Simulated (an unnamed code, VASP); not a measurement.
# Cross-check of CrB between VASP and the unnamed code, part 2 of 2

Wanted: the spread between two codes on one cell, functional and k mesh.

VASP 6.6.1 and the unnamed code.

So far: The starting structure; VASP: single point, PBEsol.

### 3. The unnamed code: single point, PBEsol

Level of this step: the unnamed code beside VASP: Kohn-Sham DFT, plane waves, PBEsol (unnamed code).

The unnamed code runs on its default PAW (the set named soft_2) files.

The same cell, functional, mesh and smearing now go to the unnamed code, which takes its cutoff from its data sets.

Contents of input.yaml:

```yaml
crystal:
  lattice:
    - [1.4845, -3.929, 0.0]
    - [1.4845, 3.929, 0.0]
    - [0.0, 0.0, 2.932]
  atoms:
    - { symbol: Cr, position: [0.844423, 0.126605, 0.243048], spin: 3.0 }
    - { symbol: Cr, position: [0.158171, 0.852532, 0.750247], spin: 3.0 }
    - { symbol: B, position: [0.556936, 0.432755, 0.25014] }
    - { symbol: B, position: [0.441065, 0.581221, 0.762167] }
hamiltonian:
  xc: pbesol
  pseudopotentials: { kind: paw }
magnetization:
  spin_polarized: true
kpoints:
  mp_grid: { grid: [8, 8, 8] }
scf:
  occupations: { method: fermi_dirac, width: 0.05 }
  n_extra_bands: 10
output:
  forces: true
  stress: true
  eigenvalues: true
```

Started as:

```console
dft run input.yaml --threads 2 --pin off --max-ram 4608MiB --backend cpu --events-out ev --progress --plain --runs-dir out
```

Numbers of over 12 decimals in the logs are rounded to 6 here.

The log of the run:

```text
scf.n_extra_bands = 10 over 17 filled bands (N_el = 34.0): the run solves 27 bands
Engine: dft, aarch64-unknown-linux-gnu
Pseudopotentials: kind: paw
Pseudopotential: Cr, paw, valence charge 14, recommended cutoff 420 eV (normal), Cr.paw
Pseudopotential: B, paw, valence charge 3, recommended cutoff 420 eV (normal), B.paw
Functional definition: PBEsol
  exchange = pbesol_x
  correlation = pbesol_c
Crystal: 4 atoms, lattice volume = 34.202 Å³
Basis set: ecut = 420 eV, 637 PW (Γ), exchange–correlation on 60×60×40 points (8 copies of the dense FFT grid, shifted against one another)
Bands: 27, of which v1, the nominal top of the filled ones, is band 17 counted from 1 (16 counted from 0)
Symmetry: 1 space group operations
Space group: P1 (ITA 1), of the structure as read, at distance tolerance 3.2e-5 Å
Magnetic group: BNS 1.1 (UNI 1), of the structure as read, at distance tolerance 3.2e-5 Å
k-points: 260 of 512 (time reversal used)
Non-local potential: Cr, projectors of the file, l = 0: 3, l = 1: 2, l = 2: 3, l = 3: 1
Non-local potential: B, projectors of the file, l = 0: 2, l = 1: 2, l = 2: 1
PAW form: soft (Blöchl's): semilocal exchange-correlation on the pseudo side does not see the compensation charge
PAW frozen core: Cr, regenerated for the run's functional, and the local potential with it (the file was generated under x = pbe(κ = 0.804, μ = 0.219515), c = pbe(β = 0.066725))
PAW frozen core: B, regenerated for the run's functional, and the local potential with it (the file was generated under x = pbe(κ = 0.804, μ = 0.219515), c = pbe(β = 0.066725))
PAW one-centre angular grid: Cr, 590 points (default); XC on 64 Gauss nodes
PAW one-centre angular grid: B, 110 points (default); XC on 64 Gauss nodes
Initial density: superposition of atomic densities (chi_scale 0.1, normalization cell)
Starting moments: Σ|m| = 6 μB on 2 of 4 sites
Initial wavefunctions: pseudopotential atomic-orbital guess
Functional: x = pbesol(κ = 0.804, μ = 0.123457), c = pbesol(β = 0.046)
SCF iter   1: F=—  HF=-7017.196627 eV  |F-HF|=—  |Δ(HF+E_count)|=         —  Δρ=3.13e-1 (↑3.13e-1 ↓9.02e-2)  dr2=3.27e1  dr2_m=1.01e1  M=0.512 μB ∫|m|=0.592 μB  β_m=0.30  ethr=3.10e-3  ⟨swp⟩=4.7  Hψ=50448  notcnv=0  defer=18
Mixer restart at iter 1: flushing history
preconditioner: auto → Kerker (q_TF=auto, 2.726 Å⁻¹)  [metal: Δε(μ)=0.004 eV  Ē_g=10.227 eV  σ=0.050 eV  W_gap=0.02  n_scr=12 (ndim 8)  ℏωp=26.9 eV  f_vac=0.000  D(μ)=1.83/eV (n_scr^D=12)]
spin=Collinear: Kerker preconditioning applied to the charge; magnetization (m = ρ↑ − ρ↓) channel mixes plain (no charge-response kernel on spin).
SCF iter   2: F=—  HF=-7009.127165 eV  |F-HF|=—  |Δ(HF+E_count)|=    8.07e0  Δρ=1.85e-1 (↑1.85e-1 ↓7.82e-2)  dr2=9.17e0  dr2_m=4.73e0  M=0.566 μB ∫|m|=0.644 μB  β_m=0.50  ethr=3.10e-3  ⟨swp⟩=3.0  Hψ=34129  notcnv=0  defer=1287
SCF iter   3: F=—  HF=-7005.544494 eV  |F-HF|=—  |Δ(HF+E_count)|=    3.58e0  Δρ=4.69e-2 (↑3.42e-2 ↓4.69e-2)  dr2=1.38e-1  dr2_m=4.46e-1  M=0.379 μB ∫|m|=0.438 μB  β_m=0.71  ethr=3.10e-3  ⟨swp⟩=3.2  Hψ=30483  notcnv=0  defer=1259
SCF iter   4: F=—  HF=-7005.857012 eV  |F-HF|=—  |Δ(HF+E_count)|=   3.13e-1  Δρ=1.07e-2 (↑4.59e-3 ↓1.07e-2)  dr2=3.61e-2  dr2_m=1.52e-2  M=0.080 μB ∫|m|=0.108 μB  β_m=0.86  ethr=4.05e-4  ⟨swp⟩=2.8  Hψ=30999  notcnv=0  defer=1206
SCF iter   5: F=—  HF=-7005.846683 eV  |F-HF|=—  |Δ(HF+E_count)|=   1.03e-2  Δρ=1.73e-3 (↑1.48e-3 ↓1.73e-3)  dr2=3.47e-3  dr2_m=3.58e-5  M=0.007 μB ∫|m|=0.012 μB  β_m=0.87  ethr=1.06e-4  ⟨swp⟩=2.0  Hψ=22645  notcnv=0  defer=1206
SCF iter   6: F=—  HF=-7005.847550 eV  |F-HF|=—  |Δ(HF+E_count)|=   8.67e-4  Δρ=2.32e-3 (↑2.32e-3 ↓2.14e-3)  dr2=5.66e-3  dr2_m=1.62e-5  M=0.003 μB ∫|m|=0.006 μB  β_m=0.89  ethr=1.02e-5  ⟨swp⟩=2.0  Hψ=26871  notcnv=0  defer=1206
SCF iter   7: F=—  HF=-7005.848019 eV  |F-HF|=—  |Δ(HF+E_count)|=   4.69e-4  Δρ=1.61e-3 (↑1.61e-3 ↓1.02e-3)  dr2=2.05e-3  dr2_m=3.22e-5  M=0.004 μB ∫|m|=0.006 μB  β_m=0.75  ethr=1.02e-5  ⟨swp⟩=2.4  Hψ=22222  notcnv=0  defer=1206
SCF iter   8: F=—  HF=-7005.847853 eV  |F-HF|=—  |Δ(HF+E_count)|=   1.66e-4  Δρ=5.74e-4 (↑5.74e-4 ↓2.05e-4)  dr2=5.28e-5  dr2_m=4.42e-5  M=0.004 μB ∫|m|=0.006 μB  β_m=0.88  ethr=6.04e-6  ⟨swp⟩=2.5  Hψ=19519  notcnv=0  defer=1207
SCF iter   9: F=—  HF=-7005.847853 eV  |F-HF|=—  |Δ(HF+E_count)|=   3.76e-7  Δρ=6.60e-5 (↑6.60e-5 ↓5.37e-5)  dr2=4.21e-6  dr2_m=1.89e-7  M=-0.000 μB ∫|m|=0.001 μB  β_m=0.94  ethr=1.55e-7  ⟨swp⟩=1.9  Hψ=18864  notcnv=0  defer=1208
SCF iter  10: F=—  HF=-7005.847853 eV  |F-HF|=—  |Δ(HF+E_count)|=   4.10e-7  Δρ=2.20e-5 (↑9.75e-6 ↓2.20e-5)  dr2=4.04e-7  dr2_m=1.25e-8  M=-0.000 μB ∫|m|=0.000 μB  β_m=0.97  ethr=1.24e-8  ⟨swp⟩=2.7  Hψ=21037  notcnv=0  defer=1208
SCF iter  11: F=—  HF=-7005.847853 eV  |F-HF|=—  |Δ(HF+E_count)|=   3.04e-8  Δρ=1.14e-5 (↑3.88e-6 ↓1.14e-5)  dr2=9.90e-8  dr2_m=5.30e-9  M=0.000 μB ∫|m|=0.000 μB  β_m=0.98  ethr=1.19e-9  ⟨swp⟩=1.1  Hψ=14310  notcnv=0  defer=1208
SCF iter  12: F=—  HF=-7005.847853 eV  |F-HF|=—  |Δ(HF+E_count)|=   1.66e-8  Δρ=5.09e-6 (↑5.09e-6 ↓4.89e-6)  dr2=3.83e-8  dr2_m=9.92e-12  M=-0.000 μB ∫|m|=0.000 μB  β_m=0.99  ethr=2.91e-10  ⟨swp⟩=2.6  Hψ=21596  notcnv=0  defer=1208
SCF iter  13: F=—  HF=-7005.847853 eV  |F-HF|=—  |Δ(HF+E_count)|=   3.78e-9  Δρ=2.93e-6 (↑2.93e-6 ↓2.19e-6)  dr2=1.06e-8  dr2_m=4.54e-11  M=-0.000 μB ∫|m|=0.000 μB  β_m=1.00  ethr=1.13e-10  ⟨swp⟩=1.0  Hψ=14050  notcnv=0  defer=1208
SCF iter  14: F=—  HF=-7005.847853 eV  |F-HF|=—  |Δ(HF+E_count)|=  2.03e-10  Δρ=5.41e-7 (↑5.41e-7 ↓3.60e-7)  dr2=1.81e-10  dr2_m=2.71e-11  M=-0.000 μB ∫|m|=0.000 μB  β_m=1.00  ethr=3.11e-11  ⟨swp⟩=2.0  Hψ=17118  notcnv=0  defer=1208
SCF iter  15: F=-7005.847853 eV  HF=-7005.847853 eV  |F-HF|=2.91e-11  |Δ(HF+E_count)|=  2.73e-12  Δρ=1.58e-7 (↑1.26e-7 ↓1.58e-7)  dr2=3.57e-11  dr2_m=1.01e-13  M=-0.000 μB ∫|m|=0.000 μB  ethr=1.00e-12  ⟨swp⟩=6.2  Hψ=49092  notcnv=0
SCF 1 converged in 15 iterations: F = -7005.847853 eV  dr2 = 3.57e-11
  greatest PAW one-centre occupation: 1.000 electrons in one spin orbital (limit 2), on the Cr atom at site 0 (counted from 0), in its partial waves of l = 0
WARN: the starting moments were not kept: the SCF closed with an absolute magnetisation of 9.4e-7 μB, where they sum to 6 μB in size (2 sites). That is at most 0.1 of that sum. Measured as dr2_m measures the in/out step, that magnetisation stands 4.4e-13 eV from none, at or under the dr2_threshold of 1.0e-7 eV: it is no larger than a step whose dr2_m would equal this threshold. The system may hold no moment; this SCF [...]
SCF converged after 15 iterations
Magnetization: -0.0000 μB (17.0000 up, 17.0000 down)
Absolute magnetization: 0.0000 μB (∫|ρ↑−ρ↓|, with the PAW one-centre terms)
Spin contamination: 0.0000 ħ² per cell (⟨S²⟩ above its minimum at these occupations)
Per-site moments (μB) at R_I (Å): [(-4.858814817949976e-7, 0.853679), (2.7012768596277123e-7, 0.898351), (2.9285113273753106e-9, 0.729554), (2.2760144340668932e-8, 0.729554)]
Free energy (F): -7005.847853 eV
Harris-Foulkes:  -7005.847853 eV  (|F-HF|=2.91e-11)
Internal energy: -7005.824396 eV  (E = F + TS)
E sigma→0 (E₀):  -7005.836124 eV
Entropy (-TS):   -0.023457 eV (-5.864 meV/atom)
Fermi energy:    17.634350 eV
--- Per-component energies (eV) ---
  E_band       = -284.082276
  E_kinetic    = 787.369604
  E_local      = -2680.585529  (includes V_loc(G=0)·N_el)
  E_nonlocal   = 181.214684
  E_hartree    = 1172.649690
  E_xc         = -344.584792
  E_vxc        = -435.849123  (∫ρ·V_xc dr)
  E_paw        = -2484.309294  (= ΣΔE_a)
  E_vpaw       = -481.531977  (= ΣTr[D̂ρ^β])
  E_aug_tail   = 0.000740  (compensation charges beyond the density's cutoff)
  E_ewald      = -3637.928919
  E_core_change = 0.349421  (= ΣΔE_core)
  E_smearing   = -0.023457  (= −TS)
  E_closure    = -0.000000  (closes the sum)
  Σ components = -7005.847853   (vs F -7005.847853, Δ=0.00e0)
--- Forces (eV/Å), atoms counted from 1 ---
  atom   1  Cr     0.81558078     0.33924345     0.55047473
  atom   2  Cr    -0.20372699     1.26635403     0.02150221
  atom   3  B      0.04681132    -0.58142176     0.18872277
  atom   4  B     -0.65866553    -1.02417593    -0.76070000
  max |Σ_I F_I| component: 4.16e-7 eV/Å
--- Stress (GPa, compression-positive) ---
      -15.989064       1.205439       0.684994
        1.205439     -11.250347       0.042568
        0.684994       0.042568     -12.968609
  P = ⅓ Tr σ = -13.4027 GPa (-134.027 kbar)
--- Band table (eV; the first three rows and the last of 520) ---
  k-point 0 ↑: bands = [... 13 lower, 14.6522, 15.8711, 16.8451, 17.1346, 17.6062, 18.0163, 18.2482, 18.7469, ... 6 higher]
  k-point 1 ↑: bands = [... 13 lower, 15.0370, 15.6618, 16.4408, 17.2773, 17.7303, 18.0497, 18.2447, 18.8595, ... 6 higher]
  k-point 2 ↑: bands = [... 13 lower, 15.0716, 15.2402, 15.6234, 17.6321, 18.0972, 18.2015, 18.2944, 19.1441, ... 6 higher]
  k-point 259 ↓: bands = [... 13 lower, 15.2912, 15.6670, 15.7774, 16.8020, 17.1473, 17.9232, 18.0327, 18.9123, ... 6 higher]
```

Run time: 48 s. Hardware: 2 threads of Arm Neoverse V2, shared host; peak memory 0.71 GiB; 92 s of CPU time.

Reading the cycles: dr2 is the Hartree energy of the density residual (eV), the measure of convergence; HF is the Harris–Foulkes estimate of the energy, which meets the free energy F at convergence.

The run ends at a pressure of -13.40 GPa, with forces up to 1.4 eV/Å.

### 4. Comparison

Known differences besides the potentials themselves: the data sets hold 34 valence electrons in the unnamed code (default PAW (the set named soft_2) files) and 18 in VASP; the unnamed code makes its cores anew for this functional, VASP keeps those of its PBE data sets. Total energies have different zeros and are not compared.

Both answers:

```csv
quantity,unnamed code,VASP,difference
pressure (GPa),-13.40,-12.94,-0.47
pressure without the unnamed code's Pulay correction (GPa),-13.58,-12.94,-0.65
```

Forces (eV/Å; atoms numbered as in POSCAR):

```csv
atom,"unnamed code x, y, z","VASP x, y, z"
Cr1,"0.816, 0.339, 0.550","0.836, 0.432, 0.563"
Cr2,"-0.204, 1.266, 0.022","-0.202, 1.206, 0.021"
B3,"0.047, -0.581, 0.189","0.045, -0.604, 0.196"
B4,"-0.659, -1.024, -0.761","-0.678, -1.034, -0.780"
```

The forces differ by 34 meV/Å r.m.s., which is 5.2 % of the r.m.s. force of 0.66 eV/Å (both taken over all components). The unnamed code's pressure holds a Pulay correction of 0.18 GPa; VASP's holds none.

### 5. Further runs

Further runs change the set-up of one program: the unnamed code's method, potentials or start, or VASP's data sets, cutoff or form of LDA. The table gives the unnamed code less VASP for each quantity, since a change that brings one quantity closer may part another.

```csv
run,r.m.s. force difference (meV/Å),pressure (GPa),pressure without the unnamed code's Pulay correction (GPa)
as above,34,-0.47,-0.65
cores kept as stored,33,-0.35,-0.54
The unnamed code's larger PAW set (cutoff 1070 eV),33,-0.51,
```

Wall times of the further runs, in the table's order: the unnamed code 55 s and the unnamed code 2.2 min, on 2 threads of Arm Neoverse V2, shared host.

### 6. Results

```
r.m.s. force difference (single point, PBEsol) : 5.2 % of the r.m.s. force
```

The r.m.s. force difference is 5.2 % of the r.m.s. force (single point, PBEsol), beyond the 3 % picked in this series as the mark of a large difference. Single point, PBEsol, cores kept as stored: the difference in pressure goes from -0.47 to -0.35 GPa. 2 further runs of this series are not shown here. How closely two codes agree says nothing of how well the functional describes the real material.

[Lines on the potential files, build, host, timing and source positions are cut from VASP's logs without a mark.]

[Logs are printed without paths, hosts, clocks, repeated set-up lines and the standing remarks that a program may print on its own settings, such as how far it seeks lower states.]

[Hosts, paths, dates, database ids (printed as entryN), source tags and the programs' standing remarks are cut or masked in the printed files.]
